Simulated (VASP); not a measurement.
# Al2GaP3O12 (C2) in VASP: electric field gradients with r2SCAN

Aim: the electric field gradients of Al2GaP3O12 with r2SCAN.

Everything below comes from runs of VASP 6.6.1. Logs are shortened: lines on timing, memory, paths and dates and some standing lists are left out, and cuts for length are marked.

### 1 The cell of the first run

It takes space group C2 (No. 5, monoclinic). The conventional cell has a = 8.702 Å, b = 4.997 Å, c = 11.132 Å, α = 90.00°, β = 90.15°, γ = 90.00°. Al (site symmetry 1) has 4 O at 1.75 to 1.76 Å within 2.3 Å. Ga (site symmetry 2) has 4 O at 1.83 to 1.84 Å within 2.4 Å. P (site symmetry 2) has 4 O at 1.54 Å within 2.1 Å. P (site symmetry 1) has 4 O at 1.54 Å within 2.1 Å. O (site symmetry 1) has 1 P at 1.54 Å and 1 Ga at 1.83 Å within 2.1 Å. Within 2.1 Å of O (site symmetry 1) lie 1 P at 1.54 Å and 1 Al at 1.76 Å. Within 2.1 Å of O (site symmetry 1) lie 1 P at 1.54 Å and 1 Al at 1.75 Å. O (site symmetry 1) has 1 P at 1.54 Å and 1 Al at 1.76 Å within 2.1 Å.

### 2 Electric field gradients, r2SCAN

Contents of POSCAR:

```
Al2GaP3O12
1.0
    4.3509950000     -2.4984640000      0.0000000000
    4.3509950000      2.4984640000      0.0000000000
   -0.0296540000      0.0000000000     11.1316110000
Al Ga P O
2 1 3 12
Direct
    0.5357990000      0.9999340000      0.1650640000
    0.0000660000      0.4642010000      0.8349360000
    0.4665980000      0.5334020000      0.5000000000
    0.4660790000      0.5339210000      0.0000000000
    0.5348170000      0.0004160000      0.6692220000
    0.9995840000      0.4651830000      0.3307780000
    0.4088220000      0.8965880000      0.5633980000
    0.8790160000      0.7051760000      0.2283910000
    0.7059930000      0.4184670000      0.8980340000
    0.1034120000      0.5911780000      0.4366020000
    0.2948240000      0.1209840000      0.7716090000
    0.5815330000      0.2940070000      0.1019660000
    0.4158770000      0.8422540000      0.0500730000
    0.8432070000      0.7348640000      0.7174920000
    0.7445200000      0.4029960000      0.3751040000
    0.1577460000      0.5841230000      0.9499270000
    0.2651360000      0.1567930000      0.2825080000
    0.5970040000      0.2554800000      0.6248960000
```

Contents of INCAR.step1:

```
  PREC = Accurate
  ENCUT = 520
  ISMEAR = -1
  SIGMA = 0.02
  LREAL = Auto
  LASPH = True
  NELM = 100
  NBANDS = 68
  GGA = PE
  ALGO = Normal
  EDIFF = 1E-4
  LWAVE = True
  LCHARG = False
```

Contents of INCAR.step2:

```
  PREC = Accurate
  ENCUT = 520
  EDIFF = 1E-8
  ISMEAR = -1
  SIGMA = 0.02
  LREAL = Auto
  LASPH = True
  NELM = 100
  ALGO = Normal
  ISIF = 2
  LWAVE = False
  LCHARG = False
  METAGGA = R2SCAN
  LMIXTAU = True
  LEFG = True
  NBANDS = 68
  ISTART = 1
```

Contents of KPOINTS:

```
regular mesh
0
Gamma
  5 5 2
```

Potentials or basis: VASP PAW PBE potentials, release 64 (Al, Ga_d, P, O).

Command:

```
> cat potpaw_PBE.64/Al/POTCAR potpaw_PBE.64/Ga_d/POTCAR potpaw_PBE.64/P/POTCAR potpaw_PBE.64/O/POTCAR > POTCAR
> cp INCAR.step1 INCAR
> mpirun -np 1 vasp_std > vasp.out
> cp INCAR.step2 INCAR
> mpirun -np 1 vasp_std > vasp.out
```

OUTCAR:

```text
PREC = Accurate
   ENCUT = 520
   EDIFF = 1E-8
   ISMEAR = -1
   LREAL = Auto
   LASPH = True
   NELM = 100
   ISIF = 2
   METAGGA = R2SCAN
   ISTART = 1

 ion  position               nearest neighbor table
   1  0.536  1.000  0.165-  12 1.75   8 1.76  13 1.76  17 1.76   6 3.12   4 3.12   6 3.12   4 3.13

   2  0.000  0.464  0.835-   9 1.75  11 1.76  16 1.76  14 1.76   5 3.12   4 3.12   5 3.12   4 3.13

   3  0.467  0.533  0.500-   7 1.83  10 1.83  15 1.84  18 1.84
   4  0.466  0.534  0.000-  13 1.54  16 1.54   9 1.54  12 1.54   2 3.12   1 3.12   2 3.13   1 3.13

   5  0.535  0.000  0.669-  14 1.54  11 1.54   7 1.54  18 1.54   2 3.12   2 3.12
   6  1.000  0.465  0.331-  17 1.54   8 1.54  10 1.54  15 1.54   1 3.12   1 3.12
   7  0.409  0.897  0.563-   5 1.54   3 1.83
   8  0.879  0.705  0.228-   6 1.54   1 1.76
   9  0.706  0.418  0.898-   4 1.54   2 1.75
  10  0.103  0.591  0.437-   6 1.54   3 1.83
  11  0.295  0.121  0.772-   5 1.54   2 1.76
  12  0.582  0.294  0.102-   4 1.54   1 1.75
  13  0.416  0.842  0.050-   4 1.54   1 1.76
  14  0.843  0.735  0.717-   5 1.54   2 1.76
  15  0.745  0.403  0.375-   6 1.54   3 1.84
  16  0.158  0.584  0.950-   4 1.54   2 1.76
  17  0.265  0.157  0.283-   6 1.54   1 1.76
  18  0.597  0.255  0.625-   5 1.54   3 1.84

  LATTYP: Found a base centered monoclinic cell.
 ALAT       =     8.7019900000
 B/A-ratio  =     0.5742281938
 C/A-ratio  =     1.2792074569
 COS(beta)  =    -0.0026639356

  Lattice vectors:

 A1 = (   4.3509950000,  -2.4984640000,   0.0000000000)
 A2 = (   4.3509950000,   2.4984640000,   0.0000000000)
 A3 = (  -0.0296540000,   0.0000000000,  11.1316110000)

Analysis of symmetry for initial positions (statically):
=====================================================================
 Subroutine PRICEL returns:
 Original cell was already a primitive cell.

 Routine SETGRP: Setting up the symmetry group for a
 base centered monoclinic supercell.

 Subroutine GETGRP returns: Found  2 space group operations
 (whereof  2 operations were pure point group operations)
 out of a pool of  4 trial point group operations.

[... 1416 lines left out ...]
     65      11.0696      0.00000
 [bands above 65 left out]

------------------------ aborting loop because EDIFF is reached ----------------------------------------

  FORCE on cell =-STRESS in cart. coord.  units (eV):
  Direction    XX          YY          ZZ          XY          YZ          ZX
  --------------------------------------------------------------------------------------
  -------------------------------------------------------------------------------------
  Total       -7.9741930     -7.8572637     -8.0594782      0.0000000      0.0000000     -0.1395323
  in kB      -52.7895098    -52.0154324    -53.3541015      0.0000000      0.0000000     -0.9237103
  external PRESSURE =     -52.7196812 kB  Pullay stress =       0.0000000 kB

 VOLUME and BASIS-vectors are now :
 -----------------------------------------------------------------------------
  energy-cutoff  :      520.00
  volume of cell :      242.02
      direct lattice vectors                 reciprocal lattice vectors
     4.350995000 -2.498464000  0.000000000     0.114916243 -0.200122956  0.000306131
     4.350995000  2.498464000  0.000000000     0.114916243  0.200122956  0.000306131
    -0.029654000  0.000000000 11.131611000     0.000000000  0.000000000  0.089834257

 POSITION                                       TOTAL-FORCE (eV/Angst)
 -----------------------------------------------------------------------------------
      6.67707      1.15962      1.83743         0.004717     -0.024580      0.070814
      1.99526      1.15962      9.29418        -0.004717     -0.024580     -0.070814
      4.33617      0.16691      5.56581         0.000000     -0.062263     -0.000000
      4.35100      0.16950      0.00000         0.000000      0.023268     -0.000000
      2.30895     -1.33518      7.44952         0.062249     -0.077458      0.136060
      6.36339     -1.33518      3.68209        -0.062249     -0.077458     -0.136060
[... 10 lines left out ...]
      1.82743     -0.27069      3.14477         0.265845      0.580666      0.079140
      3.69062     -0.85329      6.95610        -0.447156     -0.012291      0.036351
 -----------------------------------------------------------------------------------
    total drift:                               -0.000000     -0.014886     -0.000000

  FREE ENERGIE OF THE ION-ELECTRON SYSTEM (eV)
  ---------------------------------------------------
  free  energy   TOTEN  =      -172.1317405671 eV

  energy  without entropy=     -172.1317405671  energy(sigma->0) =     -172.13174057

 Electric field gradients (V/A^2)
---------------------------------------------------------------------
 ion       V_xx      V_yy      V_zz      V_xy      V_xz      V_yz
---------------------------------------------------------------------
   1       6.212    -2.590    -3.621    -8.926     0.785     1.412
   2       6.212    -2.590    -3.621     8.926     0.785    -1.412
   3      -9.950    24.138   -14.188    -0.000    -0.594    -0.000
   4      -6.436     7.389    -0.953     0.000    -0.603    -0.000
   5       2.589    -1.320    -1.269    -3.426     0.367     0.976
   6       2.589    -1.320    -1.269     3.426     0.367    -0.976
[... 10 lines left out ...]
  17     -53.560    72.450   -18.890    10.915    -0.048    63.778
  18      47.766   -38.687    -9.079    50.511   -59.505   -51.200
---------------------------------------------------------------------

 Electric field gradients after diagonalization (V/A^2)
 (convention: |V_zz| > |V_xx| > |V_yy|)
----------------------------------------------------------------------
 ion       V_xx      V_yy      V_zz     asymmetry (V_yy - V_xx)/ V_zz
----------------------------------------------------------------------
   1      -8.658    -3.105    11.764       0.472
   2      -8.658    -3.105    11.764       0.472
   3     -14.269    -9.868    24.138       0.182
   4      -6.502    -0.888     7.389       0.760
   5      -3.739    -0.845     4.584       0.631
   6      -3.739    -0.845     4.584       0.631
[... 10 lines left out ...]
  17     -58.080   -47.733   105.813       0.098
  18     -77.491   -39.615   117.106       0.323
----------------------------------------------------------------------

           NMR quadrupolar parameters

 Cq : quadrupolar parameter    Cq=e*Q*V_zz/h
 eta: asymmetry parameters     (V_yy - V_xx)/ V_zz
 Q  : nuclear electric quadrupole moment in mb (millibarn)
----------------------------------------------------------------------
 ion       Cq(MHz)       eta       Q (mb)
----------------------------------------------------------------------
   1       0.028       0.472       1.000
   2       0.028       0.472       1.000
   3       0.058       0.182       1.000
   4       0.018       0.760       1.000
   5       0.011       0.631       1.000
   6       0.011       0.631       1.000
[... 10 lines left out ...]
  17       0.256       0.098       1.000
  18       0.283       0.323       1.000
----------------------------------------------------------------------
```

OSZICAR.step1:

```text
N       E                     dE             d eps       ncg     rms          rms(c)
DAV:   1     0.117897811697E+04    0.11790E+04   -0.50461E+04  2512   0.168E+03
DAV:   2     0.106285963130E+02   -0.11683E+04   -0.11059E+04  3128   0.468E+02
DAV:   3    -0.141554260937E+03   -0.15218E+03   -0.15055E+03  2712   0.171E+02
DAV:   4    -0.148492748126E+03   -0.69385E+01   -0.68964E+01  3332   0.404E+01
DAV:   5    -0.148659436548E+03   -0.16669E+00   -0.16603E+00  3048   0.557E+00    0.412E+01
DAV:   6    -0.130112944222E+03    0.18546E+02   -0.72617E+01  3616   0.505E+01    0.212E+01
DAV:   7    -0.130478666087E+03   -0.36572E+00   -0.58676E+00  2904   0.856E+00    0.575E+00
DAV:   8    -0.130467339824E+03    0.11326E-01   -0.35098E-01  3264   0.299E+00    0.247E+00
DAV:   9    -0.130489053598E+03   -0.21714E-01   -0.79788E-02  3912   0.227E+00    0.328E-01
DAV:  10    -0.130491832190E+03   -0.27786E-02   -0.94998E-03  3536   0.597E-01    0.199E-01
DAV:  11    -0.130492690653E+03   -0.85846E-03   -0.10121E-03  3336   0.164E-01    0.721E-02
DAV:  12    -0.130492863248E+03   -0.17259E-03   -0.15705E-04  2128   0.824E-02    0.200E-02
DAV:  13    -0.130492896822E+03   -0.33575E-04   -0.66557E-05  2128   0.574E-02
   1 F= -.13049290E+03 E0= -.13049290E+03  d E =-.550342E-11
```

Run time: 15 min. Hardware: 1 thread of Intel Xeon 6975P-C (Granite Rapids), shared host; peak memory 0.49 GiB.

What came out:

| Quantity | Value |
| --- | --- |
| Free energy | -172.1317 eV |
| Pressure | -5.3 GPa |
| Largest force | 0.644 eV/Å |
| Band gap on the k mesh | 5.71 eV (least direct gap 5.79 eV) |
| Largest electric field gradient by atom | Al +11.8; Ga +24.1; P +7.4, +4.6 (each value once); O +118.4, +106.3, +105.7, +105.8, +117.1 (each value once) V/Å² |

Forces in eV/Å, atoms in the order of the input:
```
Al   0.005 -0.025  0.071
Al  -0.005 -0.025 -0.071
Ga   0.000 -0.062  0.000
P    0.000  0.023  0.000
P    0.062 -0.077  0.136
P   -0.062 -0.077 -0.136
O    0.269 -0.174  0.347
O   -0.304 -0.157  0.410
O    0.007  0.210  0.433
O   -0.269 -0.174 -0.347
O    0.304 -0.157 -0.410
O   -0.007  0.210 -0.433
O   -0.328 -0.326 -0.014
O   -0.266  0.581 -0.079
O    0.447 -0.012 -0.036
O    0.328 -0.326  0.014
O    0.266  0.581  0.079
O   -0.447 -0.012  0.036
```

Electric field gradients, principal values (V/Å²):
| atom | least | middle | greatest (by size) |
| --- | --- | --- | --- |
| 1 Al | -3.105 | -8.658 | 11.764 |
| 2 Al | -3.105 | -8.658 | 11.764 |
| 3 Ga | -9.868 | -14.269 | 24.138 |
| 4 P | -0.888 | -6.502 | 7.389 |
| 5 P | -0.845 | -3.739 | 4.584 |
| 6 P | -0.845 | -3.739 | 4.584 |
| 7 O | -37.408 | -81.006 | 118.414 |
| 8 O | -42.912 | -63.418 | 106.330 |
| 9 O | -44.365 | -61.364 | 105.729 |
| 10 O | -37.408 | -81.006 | 118.414 |
| 11 O | -42.912 | -63.418 | 106.330 |
| 12 O | -44.365 | -61.364 | 105.729 |
| 13 O | -46.147 | -59.661 | 105.809 |
| 14 O | -47.733 | -58.080 | 105.813 |
| 15 O | -39.615 | -77.491 | 117.106 |
| 16 O | -46.147 | -59.661 | 105.809 |
| 17 O | -47.733 | -58.080 | 105.813 |
| 18 O | -39.615 | -77.491 | 117.106 |

Caveat: the cell stands under tension; without QUAD_EFG the Cq values of the log hold for a quadrupole moment of 1 mb, not for the nuclei; the PAW data sets were made with another functional, which shifts forces and pressure a little. A k mesh can miss the band edges.
